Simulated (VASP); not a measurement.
# Ga3Cu (Pm-3m) in VASP: notebook

The runs below take Ga3Cu through single point, with PBEsol.

Everything below comes from runs of VASP 6.6.1. Logs are shortened: lines on timing, memory, paths and dates and some standing lists are left out, and cuts for length are marked.

## 1. The cell of the first run

The structure is cubic, space group Pm-3m (No. 221). The conventional cell has a = 3.953 Å, b = 3.953 Å, c = 3.953 Å, α = 90.00°, β = 90.00°, γ = 90.00°. Ga (site symmetry 4/mmm) has 8 Ga at 2.80 Å and 4 Cu at 2.80 Å within 3.7 Å. Within 3.7 Å of Cu (site symmetry m-3m) lie 12 Ga at 2.80 Å.

## 2. Single point, PBEsol

INCAR

```
SYSTEM = Ga3Cu
PREC = Accurate
ENCUT = 600
EDIFF = 1E-6
ISMEAR = -1
SIGMA = 0.05
LREAL = .FALSE.
LASPH = .TRUE.
NELM = 120
ALGO = Normal
ISIF = 2
LWAVE = .FALSE.
LCHARG = .FALSE.
GGA = PS
NBANDS = 33
GGA_COMPAT = .FALSE.
```

KPOINTS

```
regular mesh
0
G
  5 5 5
  0 0 0
```

POSCAR

```
Ga3Cu
1.0
    3.9530874233      0.0000000000      0.0000000000
    0.0000000000      3.9530874233      0.0000000000
    0.0000000000      0.0000000000      3.9530874233
Ga Cu
3 1
Direct
    0.0000000000      0.5000000000      0.5000000000
    0.5000000000      0.0000000000      0.5000000000
    0.5000000000      0.5000000000      0.0000000000
    0.0000000000      0.0000000000      0.0000000000
```

Potentials or basis: VASP PAW PBE potentials, release 64 (Ga_d, Cu).

On the command line:

```bash
> cat potpaw_PBE.64/Ga_d/POTCAR potpaw_PBE.64/Cu/POTCAR > POTCAR
> mpirun -np 1 vasp_std > vasp.out
```

OUTCAR:

```text
SYSTEM = Ga3Cu
   PREC = Accurate
   ENCUT = 600
   EDIFF = 1E-6
   ISMEAR = -1
   LREAL = .FALSE.
   LASPH = .TRUE.
   NELM = 120
   ISIF = 2
   GGA = PS

 ion  position               nearest neighbor table
   1  0.000  0.500  0.500-   2 2.80   3 2.80   4 2.80   3 2.80   4 2.80   2 2.80   4 2.80   4 2.80
                             2 2.80   3 2.80   3 2.80   2 2.80
   2  0.500  0.000  0.500-   1 2.80   3 2.80   4 2.80   3 2.80   4 2.80   1 2.80   3 2.80   3 2.80
                             1 2.80   4 2.80   4 2.80   1 2.80
   3  0.500  0.500  0.000-   1 2.80   2 2.80   4 2.80   1 2.80   2 2.80   2 2.80   4 2.80   2 2.80
                             1 2.80   4 2.80   1 2.80   4 2.80
   4  0.000  0.000  0.000-   1 2.80   2 2.80   3 2.80   1 2.80   2 2.80   1 2.80   3 2.80   1 2.80
                             2 2.80   3 2.80   2 2.80   3 2.80

  LATTYP: Found a simple cubic cell.
 ALAT       =     3.9530874233

  Lattice vectors:

 A1 = (   3.9530874233,   0.0000000000,   0.0000000000)
 A2 = (   0.0000000000,   3.9530874233,   0.0000000000)
 A3 = (   0.0000000000,   0.0000000000,   3.9530874233)

Analysis of symmetry for initial positions (statically):
=====================================================================
 Subroutine PRICEL returns:
 Original cell was already a primitive cell.

 Routine SETGRP: Setting up the symmetry group for a
 simple cubic supercell.

 Subroutine GETGRP returns: Found 48 space group operations
 (whereof 48 operations were pure point group operations)
 out of a pool of 48 trial point group operations.

The static configuration has the point symmetry O_h .

Analysis of symmetry for dynamics (positions and initial velocities):
=====================================================================
 Subroutine PRICEL returns:
 Original cell was already a primitive cell.

 Routine SETGRP: Setting up the symmetry group for a
 simple cubic supercell.

 Subroutine GETGRP returns: Found 48 space group operations
 (whereof 48 operations were pure point group operations)
 out of a pool of 48 trial point group operations.

The dynamic configuration has the point symmetry O_h .

 Subroutine INISYM returns: Found 48 space group operations
 (whereof 48 operations are pure point group operations),
 and found     1 'primitive' translations

----------------------------------------------------------------------------------------

                                     Primitive cell

  volume of cell :      61.7745

  direct lattice vectors                    reciprocal lattice vectors
     3.953087423  0.000000000  0.000000000     0.252966831  0.000000000  0.000000000
     0.000000000  3.953087423  0.000000000     0.000000000  0.252966831  0.000000000
     0.000000000  0.000000000  3.953087423     0.000000000  0.000000000  0.252966831

  length of vectors
     3.953087423  3.953087423  3.953087423     0.252966831  0.252966831  0.252966831

  position of ions in fractional coordinates (direct lattice)
     0.000000000  0.500000000  0.500000000
     0.500000000  0.000000000  0.500000000
     0.500000000  0.500000000  0.000000000
     0.000000000  0.000000000  0.000000000

  ion indices of the primitive-cell ions
   primitive index   ion index
                 1           1
                 2           2
                 3           3
                 4           4

----------------------------------------------------------------------------------------

 KPOINTS: regular mesh

Automatic generation of k-mesh.
 Grid dimensions read from file:
 generate k-points for:    5    5    5

 Generating k-lattice:

  Cartesian coordinates                     Fractional coordinates (reciprocal lattice)
     0.050593366  0.000000000  0.000000000     0.200000000  0.000000000  0.000000000
     0.000000000  0.050593366  0.000000000     0.000000000  0.200000000  0.000000000
     0.000000000  0.000000000  0.050593366     0.000000000  0.000000000  0.200000000

  Length of vectors
     0.050593366  0.050593366  0.050593366

  Shift w.r.t. Gamma in fractional coordinates (k-lattice)
     0.000000000  0.000000000  0.000000000

 Subroutine IBZKPT returns following result:
 ===========================================

 Found     10 irreducible k-points:

 Following reciprocal coordinates:
            Coordinates               Weight
  0.000000  0.000000  0.000000      1.000000
  0.200000  0.000000  0.000000      6.000000
  0.400000  0.000000  0.000000      6.000000
  0.200000  0.200000  0.000000     12.000000
  0.400000  0.200000  0.000000     24.000000
  0.400000  0.400000  0.000000     12.000000
  0.200000  0.200000  0.200000      8.000000
  0.400000  0.200000  0.200000     24.000000
  0.400000  0.400000  0.200000     24.000000
  0.400000  0.400000  0.400000      8.000000
   k-points           NKPTS =     10   k-points in BZ     NKDIM =     10   number of bands    NBANDS=     33
   number of dos      NEDOS =    301   number of ions     NIONS =      4
   total plane-waves  NPLWV =  32768
   dimension x,y,z NGX =    32 NGY =   32 NGZ =   32
   dimension x,y,z NGXF=    64 NGYF=   64 NGZF=   64
   ions per type =               3   1
   NGX,Y,Z   is equivalent  to a cutoff of  13.46, 13.46, 13.46 a.u.
   NGXF,Y,Z  is equivalent  to a cutoff of  26.92, 26.92, 26.92 a.u.
 SYSTEM =  Ga3Cu
   PREC   = accura    normal or accurate (medium, high low for compatibility)
   ISTART =      0    job   : 0-new  1-cont  2-samecut
   ICHARG =      2    charge: 1-file 2-atom 10-const
   ISPIN  =      1    spin polarized calculation?
   LNONCOLLINEAR =      F non collinear calculations
   LSORBIT =      F    spin-orbit coupling
   LASPH  =      T    aspherical Exc in radial PAW
   ENCUT  =  600.0 eV  44.10 Ry    6.64 a.u.   7.90  7.90  7.90*2*pi/ulx,y,z
   NELM   =    120;   NELMIN=  2; NELMDL= -5     # of ELM steps
   EDIFF  = 0.1E-05   stopping-criterion for ELM
   LREAL  =      F    real-space projection
   EDIFFG = 0.1E-04   stopping-criterion for IOM
   NSW    =      0    number of steps for IOM
   IBRION =     -1    ionic relax: 0-MD 1-quasi-New 2-CG
   NFREE  =      0    steps in history (QN), initial steepest desc. (CG)
   ISIF   =      2    stress and relaxation
   ISYM   =      2    0-nonsym 1-usesym 2-fastsym
   POTIM  = 0.5000    time-step for ionic-motion
   TEBEG  =    0.0;   TEEND  =   0.0 temperature during run
   PSTRESS=    0.0 pullay stress
   NELECT =      50.0000    total number of electrons
   NUPDOWN=      -1.0000    fix difference up-down
   EMIN   =  10.00;   EMAX   =-10.00  energy-range for DOS
   EFERMI =   0.00;   METHOD = LEGACY
   ISMEAR =    -1;   SIGMA  =   0.05  broadening in eV -4-tet -1-fermi 0-gaus
   EFERMI_NEDOS =   21; number of points for ismear=-14 and -15
   IALGO  =     38    algorithm
   IMIX   =      4    mixing-type and parameters
     AMIX     =   0.40;   BMIX     =  1.00
     AMIX_MAG =   1.60;   BMIX_MAG =  1.00
  volume/ion in A,a.u.               =      15.44       104.22
  Fermi-wavevector in a.u.,A,eV,Ry     =   1.525674  2.883106 31.670025  2.327681
  Thomas-Fermi vector in A             =   2.633812
   LORBIT       =      0    0 simple, 1 ext, 2 COOP (PROOUT), +10 PAW based schemes
   GGA     = PS    functional components
   LHFCALC =     F    Hartree Fock is set to
   AEXX    =    0.0000 exact exchange contribution
   IVDW    =     0    specifies the selected vdW correction
   LEPSILON=     F    determine dielectric tensor
   LRPA    =     F    only Hartree local field effects (RPA)
 non-spin polarized calculation
  energy-cutoff  :      600.00
  volume of cell :       61.77
 maximum number of plane-waves:      2103
 NGX is ok and might be reduce to    32
   NGX = 15   NGY = 15   NGZ = 15

 number of electron      49.9999967 magnetization

 Free energy of the ion-electron system (eV)
  ---------------------------------------------------
  ext. energy  EPLUGINS =         0.00000000
  ---------------------------------------------------
  free energy    TOTEN  =       -14.08362400 eV

  energy without entropy =      -14.06996409  energy(sigma->0) =      -14.07679404

 E-fermi :   6.9958     XC(G=0): -12.0108

 val. band max:        6.8997155320   @ k =   0.2000   0.2000   0.0000
 cond. band min:       7.0706851120   @ k =   0.4000   0.2000   0.0000
 fundamental gap:      0.1709695801
 Fermi energy:         6.9957846375

 k-point     1 :       0.0000    0.0000    0.0000
  band No.  band energies     occupation
      1      -8.3770      2.00000
      2      -8.3280      2.00000
      3      -8.3280      2.00000
      4      -8.3280      2.00000
      5      -8.1722      2.00000
      6      -8.1722      2.00000
[... 25 lines left out ...]
     32      14.2658      0.00000
     33      14.2658      0.00000

 k-point     2 :       0.2000    0.0000    0.0000
  band No.  band energies     occupation
      1      -8.3334      2.00000
      2      -8.3170      2.00000
      3      -8.2830      2.00000
      4      -8.2830      2.00000
      5      -8.1616      2.00000
      6      -8.1351      2.00000
[... 25 lines left out ...]
     32      14.1064      0.00000
     33      14.1064      0.00000

 k-point     3 :       0.4000    0.0000    0.0000
  band No.  band energies     occupation
      1      -8.2978      2.00000
      2      -8.2435      2.00000
      3      -8.1623      2.00000
      4      -8.1623      2.00000
      5      -8.1361      2.00000
      6      -8.0540      2.00000
[... 25 lines left out ...]
     32      15.3068      0.00000
     33      15.3068      0.00000

 k-point     4 :       0.2000    0.2000    0.0000
  band No.  band energies     occupation
      1      -8.3019      2.00000
      2      -8.2896      2.00000
      3      -8.2561      2.00000
      4      -8.2470      2.00000
      5      -8.1386      2.00000
      6      -8.1087      2.00000
[... 169 lines left out ...]
     32      13.9942      0.00000
     33      15.7537      0.00000

 k-point     9 :       0.4000    0.4000    0.2000
  band No.  band energies     occupation
      1      -8.2359      2.00000
      2      -8.1829      2.00000
      3      -8.1715      2.00000
      4      -8.1533      2.00000
      5      -8.1361      2.00000
      6      -8.0857      2.00000
[... 25 lines left out ...]
     32      16.0883      0.00000
     33      17.0111      0.00000

 k-point    10 :       0.4000    0.4000    0.4000
  band No.  band energies     occupation
      1      -8.2531      2.00000
      2      -8.2147      2.00000
      3      -8.2147      2.00000
      4      -8.2118      2.00000
      5      -8.1346      2.00000
      6      -8.1346      2.00000
[... 25 lines left out ...]
     32      18.3721      0.00000
     33      18.7117      0.00000

------------------------ aborting loop because EDIFF is reached ----------------------------------------

  FORCE on cell =-STRESS in cart. coord.  units (eV):
  Direction    XX          YY          ZZ          XY          YZ          ZX
  --------------------------------------------------------------------------------------
  -------------------------------------------------------------------------------------
  Total        0.3653677      0.3653677      0.3653677      0.0000000      0.0000000     -0.0000000
  in kB        9.4761405      9.4761405      9.4761405      0.0000000      0.0000000     -0.0000000
  external PRESSURE =       9.4761405 kB  Pullay stress =       0.0000000 kB

 VOLUME and BASIS-vectors are now :
 -----------------------------------------------------------------------------
  energy-cutoff  :      600.00
  volume of cell :       61.77
      direct lattice vectors                 reciprocal lattice vectors
     3.953087423  0.000000000  0.000000000     0.252966831  0.000000000  0.000000000
     0.000000000  3.953087423  0.000000000     0.000000000  0.252966831  0.000000000
     0.000000000  0.000000000  3.953087423     0.000000000  0.000000000  0.252966831

 POSITION                                       TOTAL-FORCE (eV/Angst)
 -----------------------------------------------------------------------------------
      0.00000      1.97654      1.97654         0.000000      0.000000      0.000000
      1.97654      0.00000      1.97654         0.000000      0.000000      0.000000
      1.97654      1.97654      0.00000         0.000000      0.000000      0.000000
      0.00000      0.00000      0.00000         0.000000      0.000000      0.000000
 -----------------------------------------------------------------------------------
    total drift:                                0.000000     -0.000000     -0.000000

  FREE ENERGIE OF THE ION-ELECTRON SYSTEM (eV)
  ---------------------------------------------------
  free  energy   TOTEN  =       -14.0836239958 eV

  energy  without entropy=      -14.0699640871  energy(sigma->0) =      -14.07679404
```

It took 12 s on 1 thread of Intel Xeon 6975P-C (Granite Rapids), shared host; peak memory 0.18 GiB.

Results:

```yaml
Free_energy: -14.0836 eV
Pressure: 0.9 GPa
Band_gap_on_the_k_mesh: zero (band 25 reaches 8.44 eV, above the bottom of band 26 at 5.16 eV)
```

Caveat: the PAW data sets were made with another functional, which shifts forces and pressure a little.

(Continued in part 2 of 2.)
